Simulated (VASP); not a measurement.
# Ba3CaIr2O9 (P-3m1) in VASP: electric field gradients with PBEsol

Aim: the electric field gradients of Ba3CaIr2O9 with PBEsol.

All numbers are computed with VASP 6.6.1; they aren't measurements. Logs are shortened: lines on timing, memory, paths and dates and some standing lists are left out, and cuts for length are marked.

## Step 1: The cell of the first run

Symmetry: P-3m1, No. 164, trigonal system. Conventional cell: a = 5.837 Å, b = 5.837 Å, c = 7.181 Å, α = 90.00°, β = 90.00°, γ = 120.00°. Ba (site symmetry 3m) has 12 O at 2.92 to 2.97 Å and 5 Ir at 3.54 to 3.64 Å and 3 Ca at 3.57 Å within 3.9 Å. Within 3.8 Å of Ba (site symmetry -3m) lie 12 O at 2.89 to 2.92 Å and 6 Ir at 3.56 Å and 2 Ca at 3.59 Å. Within 3.0 Å of Ca (site symmetry -3m) lie 6 O at 2.24 Å. Ir (site symmetry 3m) has 6 O at 1.92 to 2.04 Å within 2.5 Å. Within 2.5 Å of O (site symmetry m) lie 1 Ir at 1.92 Å and 1 Ca at 2.24 Å. O (site symmetry 2/m) has 2 Ir at 2.04 Å within 2.7 Å.

## Step 2: Electric field gradients, PBEsol

File INCAR:

```
  PREC = Accurate
  ENCUT = 520
  EDIFF = 1E-8
  ISMEAR = -1
  SIGMA = 0.05
  LREAL = Auto
  LASPH = True
  NELM = 100
  ALGO = Normal
  ISIF = 2
  LWAVE = False
  LCHARG = False
  GGA = PS
  LEFG = True
  NBANDS = 69
  LUSENCCL = False
```

File KPOINTS:

```
regular mesh
0
Gamma
  7 7 5
```

File POSCAR:

```
Ba3CaIr2O9
1.0
    5.8370501267      0.0000000000      0.0000000000
   -2.9185250634      5.0550336929      0.0000000000
    0.0000000000      0.0000000000      7.1808144700
Ba Ca Ir O
3 1 2 9
Direct
    0.3333333333      0.6666666667      0.6653808800
    0.0000000000      0.0000000000      0.0000000000
    0.6666666667      0.3333333333      0.3346191200
    0.0000000000      0.0000000000      0.5000000000
    0.3333333333      0.6666666667      0.1590442600
    0.6666666667      0.3333333333      0.8409557400
    0.8214147300      0.1785852700      0.6857284700
    0.8214147300      0.6428294600      0.6857284700
    0.3571705400      0.1785852700      0.6857284700
    0.6428294600      0.8214147300      0.3142715300
    0.1785852700      0.3571705400      0.3142715300
    0.1785852700      0.8214147300      0.3142715300
    0.5000000000      0.0000000000      0.0000000000
    0.0000000000      0.5000000000      0.0000000000
    0.5000000000      0.5000000000      0.0000000000
```

Potentials or basis: VASP PAW PBE potentials, release 64 (Ba_sv, Ca_sv, Ir, O).

Command:

```
$ cat potpaw_PBE.64/Ba_sv/POTCAR potpaw_PBE.64/Ca_sv/POTCAR potpaw_PBE.64/Ir/POTCAR potpaw_PBE.64/O/POTCAR > POTCAR
$ mpirun -np 1 vasp_std > vasp.out
```

OUTCAR:

```text
PREC = Accurate
   ENCUT = 520
   EDIFF = 1E-8
   ISMEAR = -1
   LREAL = Auto
   LASPH = True
   NELM = 100
   ISIF = 2
   GGA = PS

 ion  position               nearest neighbor table
   1  0.333  0.667  0.665-   8 2.92   9 2.92   7 2.92   7 2.92   8 2.92   9 2.92  14 2.93  13 2.93
                            15 2.93  12 2.97  10 2.97  11 2.97   5 3.54   4 3.57   4 3.57   4 3.57
   2  0.000  0.000  0.000-   9 2.89  10 2.89   8 2.89  11 2.89   7 2.89  12 2.89  15 2.92  15 2.92
                            13 2.92  13 2.92  14 2.92  14 2.92   5 3.56   6 3.56   6 3.56   5 3.56
   3  0.667  0.333  0.335-  11 2.92  10 2.92  12 2.92  12 2.92  11 2.92  10 2.92  14 2.93  13 2.93
                            15 2.93   7 2.97   9 2.97   8 2.97   6 3.54   4 3.57   4 3.57   4 3.57
   4  0.000  0.000  0.500-   9 2.24  10 2.24   8 2.24  11 2.24   7 2.24  12 2.24   1 3.57   3 3.57
                             3 3.57   1 3.57   3 3.57   1 3.57   2 3.59   2 3.59
   5  0.333  0.667  0.159-  12 1.92  10 1.92  11 1.92  14 2.04  13 2.04  15 2.04   1 3.54   2 3.56
                             2 3.56   2 3.56   3 3.60   3 3.60   3 3.60   1 3.64
   6  0.667  0.333  0.841-   7 1.92   9 1.92   8 1.92  14 2.04  13 2.04  15 2.04   3 3.54   2 3.56
                             2 3.56   2 3.56   1 3.60   1 3.60   1 3.60   3 3.64
   7  0.821  0.179  0.686-   6 1.92   4 2.24   2 2.89   1 2.92   1 2.92   3 2.97
   8  0.821  0.643  0.686-   6 1.92   4 2.24   2 2.89   1 2.92   1 2.92   3 2.97
   9  0.357  0.179  0.686-   6 1.92   4 2.24   2 2.89   1 2.92   1 2.92   3 2.97
  10  0.643  0.821  0.314-   5 1.92   4 2.24   2 2.89   3 2.92   3 2.92   1 2.97
  11  0.179  0.357  0.314-   5 1.92   4 2.24   2 2.89   3 2.92   3 2.92   1 2.97
  12  0.179  0.821  0.314-   5 1.92   4 2.24   2 2.89   3 2.92   3 2.92   1 2.97
  13  0.500  0.000  0.000-   5 2.04   6 2.04   2 2.92   2 2.92   3 2.93   1 2.93
  14  0.000  0.500  0.000-   5 2.04   6 2.04   2 2.92   2 2.92   3 2.93   1 2.93
  15  0.500  0.500  0.000-   5 2.04   6 2.04   2 2.92   2 2.92   3 2.93   1 2.93

  LATTYP: Found a hexagonal cell.
 ALAT       =     5.8370501267
 C/A-ratio  =     1.2302129182

  Lattice vectors:

 A1 = (   5.8370501267,   0.0000000000,   0.0000000000)
 A2 = (  -2.9185250634,   5.0550336929,   0.0000000000)
 A3 = (   0.0000000000,   0.0000000000,   7.1808144700)

Analysis of symmetry for initial positions (statically):
=====================================================================
 Subroutine PRICEL returns:
 Original cell was already a primitive cell.

 Routine SETGRP: Setting up the symmetry group for a
 hexagonal supercell.

 Subroutine GETGRP returns: Found 12 space group operations
 (whereof 12 operations were pure point group operations)
 out of a pool of 24 trial point group operations.

The static configuration has the point symmetry D_3d.

Analysis of symmetry for dynamics (positions and initial velocities):
=====================================================================
 Subroutine PRICEL returns:
 Original cell was already a primitive cell.

 Routine SETGRP: Setting up the symmetry group for a
 hexagonal supercell.

 Subroutine GETGRP returns: Found 12 space group operations
 (whereof 12 operations were pure point group operations)
 out of a pool of 24 trial point group operations.

The dynamic configuration has the point symmetry D_3d.

 Subroutine INISYM returns: Found 12 space group operations
 (whereof 12 operations are pure point group operations),
 and found     1 'primitive' translations

----------------------------------------------------------------------------------------

                                     Primitive cell

  volume of cell :     211.8806

  direct lattice vectors                    reciprocal lattice vectors
     5.837050127  0.000000000  0.000000000     0.171319413  0.098911309 -0.000000000
    -2.918525063  5.055033693  0.000000000     0.000000000  0.197822618  0.000000000
     0.000000000  0.000000000  7.180814470     0.000000000 -0.000000000  0.139259969

  length of vectors
     5.837050127  5.837050127  7.180814470     0.197822618  0.197822618  0.139259969

  position of ions in fractional coordinates (direct lattice)
     0.333333333  0.666666667  0.665380880
     0.000000000  0.000000000  0.000000000
     0.666666667  0.333333333  0.334619120
     0.000000000  0.000000000  0.500000000
     0.333333333  0.666666667  0.159044260
     0.666666667  0.333333333  0.840955740
     0.821414730  0.178585270  0.685728470
     0.821414730  0.642829460  0.685728470
     0.357170540  0.178585270  0.685728470
     0.642829460  0.821414730  0.314271530
     0.178585270  0.357170540  0.314271530
     0.178585270  0.821414730  0.314271530
     0.500000000  0.000000000  0.000000000
     1.000000000  0.500000000  0.000000000
     0.500000000  0.500000000  0.000000000

  ion indices of the primitive-cell ions
   primitive index   ion index
                 1           1
[... 108 lines left out ...]
  Fermi-wavevector in a.u.,A,eV,Ry     =   1.323682  2.501397 23.839243  1.752135
  Thomas-Fermi vector in A             =   2.453272
   LORBIT       =      0    0 simple, 1 ext, 2 COOP (PROOUT), +10 PAW based schemes
   GGA     = PS    functional components
   LHFCALC =     F    Hartree Fock is set to
   AEXX    =    0.0000 exact exchange contribution
   IVDW    =     0    specifies the selected vdW correction
   LEPSILON=     F    determine dielectric tensor
   LRPA    =     F    only Hartree local field effects (RPA)
 non-spin polarized calculation
  energy-cutoff  :      520.00
  volume of cell :      211.88
 maximum number of plane-waves:      5724
 NGX is ok and might be reduce to    48
   NGX = 21   NGY = 21   NGZ = 27

 number of electron     111.9999962 magnetization

 Free energy of the ion-electron system (eV)
  ---------------------------------------------------
  ext. energy  EPLUGINS =         0.00000000
  ---------------------------------------------------
  free energy    TOTEN  =      -105.16771940 eV

  energy without entropy =     -105.05309471  energy(sigma->0) =     -105.11040705

 E-fermi :   4.0549     XC(G=0): -11.1574

 val. band max:        4.0416427339   @ k =   0.2857   0.1429   0.0000
 cond. band min:       4.0695563795   @ k =  -0.1429   0.4286   0.4000
 fundamental gap:      0.0279136456
 Fermi energy:         4.0549156488

 k-point     1 :       0.0000    0.0000    0.0000
  band No.  band energies     occupation
      1     -34.3277      2.00000
      2     -22.4010      2.00000
      3     -22.2920      2.00000
      4     -22.2035      2.00000
      5     -16.0312      2.00000
      6     -15.9577      2.00000
[... 1693 lines left out ...]
     67       9.3834      0.00000
     68       9.4930      0.00000

 [... further k-points ...]

 [bands above 68 left out]

------------------------ aborting loop because EDIFF is reached ----------------------------------------

  FORCE on cell =-STRESS in cart. coord.  units (eV):
  Direction    XX          YY          ZZ          XY          YZ          ZX
  --------------------------------------------------------------------------------------
  -------------------------------------------------------------------------------------
  Total       -2.9516009     -2.9516009     -3.1574239      0.0000000     -0.0000000      0.0000000
  in kB      -22.3191185    -22.3191185    -23.8754899      0.0000000     -0.0000000      0.0000000
  external PRESSURE =     -22.8379090 kB  Pullay stress =       0.0000000 kB

 VOLUME and BASIS-vectors are now :
 -----------------------------------------------------------------------------
  energy-cutoff  :      520.00
  volume of cell :      211.88
      direct lattice vectors                 reciprocal lattice vectors
     5.837050127  0.000000000  0.000000000     0.171319413  0.098911309 -0.000000000
    -2.918525063  5.055033693  0.000000000     0.000000000  0.197822618  0.000000000
     0.000000000  0.000000000  7.180814470     0.000000000 -0.000000000  0.139259969

 POSITION                                       TOTAL-FORCE (eV/Angst)
 -----------------------------------------------------------------------------------
     -0.00000      3.37002      4.77798        -0.000000      0.000000      0.103302
      0.00000      0.00000      0.00000        -0.000000      0.000000      0.000000
      2.91853      1.68501      2.40284        -0.000000     -0.000000     -0.103302
      0.00000      0.00000      3.59041        -0.000000      0.000000      0.000000
     -0.00000      3.37002      1.14207        -0.000000     -0.000000     -0.780777
      2.91853      1.68501      6.03875        -0.000000      0.000000      0.780777
      4.27343      0.90275      4.92409         0.060176     -0.034742     -0.132920
      2.91853      3.24952      4.92409        -0.000000      0.069485     -0.132920
      1.56362      0.90275      4.92409        -0.060176     -0.034742     -0.132920
      1.35491      4.15228      2.25673         0.060176      0.034742      0.132920
     -0.00000      1.80551      2.25673         0.000000     -0.069485      0.132920
     -1.35491      4.15228      2.25673        -0.060176      0.034742      0.132920
      2.91853      0.00000      0.00000        -0.000000      0.000000      0.000000
     -1.45926      2.52752      0.00000        -0.000000      0.000000      0.000000
      1.45926      2.52752      0.00000        -0.000000      0.000000      0.000000
 -----------------------------------------------------------------------------------
    total drift:                                0.000000      0.000000      0.000000

  FREE ENERGIE OF THE ION-ELECTRON SYSTEM (eV)
  ---------------------------------------------------
  free  energy   TOTEN  =      -105.1677193966 eV

  energy  without entropy=     -105.0530947081  energy(sigma->0) =     -105.11040705

 Electric field gradients (V/A^2)
---------------------------------------------------------------------
 ion       V_xx      V_yy      V_zz      V_xy      V_xz      V_yz
---------------------------------------------------------------------
   1      -3.983    -3.984     7.967    -0.000     0.000    -0.000
   2       5.700     5.699   -11.399    -0.001     0.000    -0.000
   3      -3.983    -3.984     7.967    -0.000     0.000    -0.000
   4       2.777     2.776    -5.554    -0.001    -0.000     0.000
   5       7.949     7.949   -15.899     0.000    -0.000     0.000
   6       7.949     7.949   -15.899     0.000    -0.000     0.000
   7      23.648   -23.446    -0.201   -40.785   -57.881    33.417
   8     -46.997    47.198    -0.200     0.001    -0.000   -66.835
   9      23.648   -23.447    -0.200    40.788    57.881    33.417
  10      23.648   -23.447    -0.200    40.788    57.881    33.417
  11     -46.997    47.198    -0.200     0.001    -0.000   -66.835
  12      23.648   -23.446    -0.201   -40.785   -57.881    33.417
  13     -52.703    57.399    -4.696     0.001    -0.000   -71.293
  14      29.872   -25.176    -4.696    47.676    61.742    35.647
  15      29.872   -25.177    -4.695   -47.674   -61.742    35.647
---------------------------------------------------------------------

 Electric field gradients after diagonalization (V/A^2)
 (convention: |V_zz| > |V_xx| > |V_yy|)
----------------------------------------------------------------------
 ion       V_xx      V_yy      V_zz     asymmetry (V_yy - V_xx)/ V_zz
----------------------------------------------------------------------
   1      -3.984    -3.983     7.967       0.000
   2       5.700     5.699   -11.399       0.000
   3      -3.984    -3.983     7.967       0.000
   4       2.778     2.776    -5.554       0.000
   5       7.949     7.949   -15.899       0.000
   6       7.949     7.949   -15.899       0.000
   7     -47.415   -46.993    94.408       0.004
   8     -47.414   -46.997    94.411       0.004
   9     -47.414   -46.997    94.411       0.004
  10     -47.414   -46.997    94.411       0.004
  11     -47.414   -46.997    94.411       0.004
  12     -47.415   -46.993    94.408       0.004
  13     -52.703   -51.409   104.112       0.012
  14     -52.703   -51.409   104.112       0.012
  15     -52.702   -51.409   104.111       0.012
----------------------------------------------------------------------

           NMR quadrupolar parameters

 Cq : quadrupolar parameter    Cq=e*Q*V_zz/h
 eta: asymmetry parameters     (V_yy - V_xx)/ V_zz
 Q  : nuclear electric quadrupole moment in mb (millibarn)
----------------------------------------------------------------------
 ion       Cq(MHz)       eta       Q (mb)
----------------------------------------------------------------------
   1       0.019       0.000       1.000
   2      -0.028       0.000       1.000
   3       0.019       0.000       1.000
   4      -0.013       0.000       1.000
   5      -0.038       0.000       1.000
   6      -0.038       0.000       1.000
   7       0.228       0.004       1.000
   8       0.228       0.004       1.000
   9       0.228       0.004       1.000
  10       0.228       0.004       1.000
  11       0.228       0.004       1.000
  12       0.228       0.004       1.000
  13       0.252       0.012       1.000
  14       0.252       0.012       1.000
  15       0.252       0.012       1.000
----------------------------------------------------------------------
```

Wall time 3.6 min (1 × NVIDIA H100 80GB with 1 thread of AMD EPYC 7R13 (Zen 3), shared host); peak memory 1.6 GiB.

What came out:

| Quantity | Value |
| --- | --- |
| Free energy | -105.1677 eV |
| Pressure | -2.3 GPa |
| Largest force | 0.781 eV/Å |
| Band gap on the k mesh | zero (band 56 reaches 4.26 eV, above the bottom of band 57 at 3.90 eV) |

Forces in eV/Å, atoms in the order of the input:
```
Ba   0.000  0.000  0.103
Ba   0.000  0.000  0.000
Ba   0.000  0.000 -0.103
Ca   0.000  0.000  0.000
Ir   0.000  0.000 -0.781
Ir   0.000  0.000  0.781
O    0.060 -0.035 -0.133
O    0.000  0.069 -0.133
O   -0.060 -0.035 -0.133
O    0.060  0.035  0.133
O    0.000 -0.069  0.133
O   -0.060  0.035  0.133
O    0.000  0.000  0.000
O    0.000  0.000  0.000
O    0.000  0.000  0.000
```

Stress tensor (GPa, compression positive):
```
-2.23  0.00  0.00
 0.00 -2.23  0.00
 0.00  0.00 -2.39
```

Electric field gradients, principal values (V/Å²):
```tsv
atom	least	middle	greatest (by size)
1 Ba	-3.983	-3.984	7.967
2 Ba	5.699	5.700	-11.399
3 Ba	-3.983	-3.984	7.967
4 Ca	2.776	2.778	-5.554
5 Ir	7.949	7.949	-15.899
6 Ir	7.949	7.949	-15.899
7 O	-46.993	-47.415	94.408
8 O	-46.997	-47.414	94.411
9 O	-46.997	-47.414	94.411
10 O	-46.997	-47.414	94.411
11 O	-46.997	-47.414	94.411
12 O	-46.993	-47.415	94.408
13 O	-51.409	-52.703	104.112
14 O	-51.409	-52.703	104.112
15 O	-51.409	-52.702	104.111
```

Caveat: without QUAD_EFG the Cq values of the log hold for a quadrupole moment of 1 mb, not for the nuclei; the PAW data sets were made with another functional, which shifts forces and pressure a little; spin-orbit coupling is left out, which moves the levels of the heavy elements.
